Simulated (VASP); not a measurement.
# ZnCdO2 under changes of volume

One of the cells (14.965 Å³/atom); the others are scaled copies at fixed shape and fractional positions:

```
Cd Zn O
1.0
     3.46926    0.00000    0.00000
    -1.73463    3.00446    0.00000
     0.00000    0.00000    5.74305
Cd Zn O
1 1 2
Direct
  0.66667 0.33333 0.49044
  0.00000 0.00000 0.99694
  0.00000 0.00000 0.65063
  0.66667 0.33333 0.09799
```

The cell comes from a database or a generator and needn't be the stable form of this composition.

```yaml
Program: VASP 6.6.1
Functional: PBEsol
Potentials_or_basis: VASP PAW PBE potentials, release 64 (Cd, Zn, O)
Cutoff: 520 eV
k_mesh: 9 × 9 × 5
Occupations: fermi-dirac, width 0.05 eV
Spin: no spin polarisation
```

| volume (Å³/atom) | energy over the lowest point (meV/atom) | pressure (GPa) | largest force (eV/Å) |
| --- | --- | --- | --- |
| 13.792 | 0.76 | 1.6 | 0.149 |
| 14.085 | 0.00 | -1.0 | 0.085 |
| 14.378 | 3.79 | -3.4 | 0.050 |
| 14.965 | ? | ? | ? |
| 15.259 | 37.59 | -8.9 | 0.193 |
| 15.552 | 55.01 | -10.3 | 0.233 |

Task: What does the run at 14.965 Å³/atom give?

Result: Energy over the lowest point 23.02 meV/atom; pressure -7.3 GPa; largest force 0.149 eV/Å.

Worked out: A Birch-Murnaghan fit of order 3 (a polynomial in V^(-2/3)) to the other rows has its minimum at 13.98 Å³/atom with B0 = V·E''(V) = 122 GPa and B' = 4.5 at fixed shape and positions, which overstates the stiffness. It gives 22.98 meV/atom at 14.965 Å³/atom, against the run's 23.02, and -dE/dV = -7.1 GPa, against -7.3.

Energies are extrapolated to zero smearing.

Caveats: the PAW data sets were made with another functional, which shifts forces and pressure a little.

Timing: 6 timed runs behind this (PBEsol equation of state; inputs of 4 atoms) took 32 to 47 s of wall time each (median 38 s), on one MPI rank of Intel Xeon 6975P-C (Granite Rapids). Launch command: `mpirun -np 1 vasp_std > vasp.out`. The hosts were shared, so the times are rough.
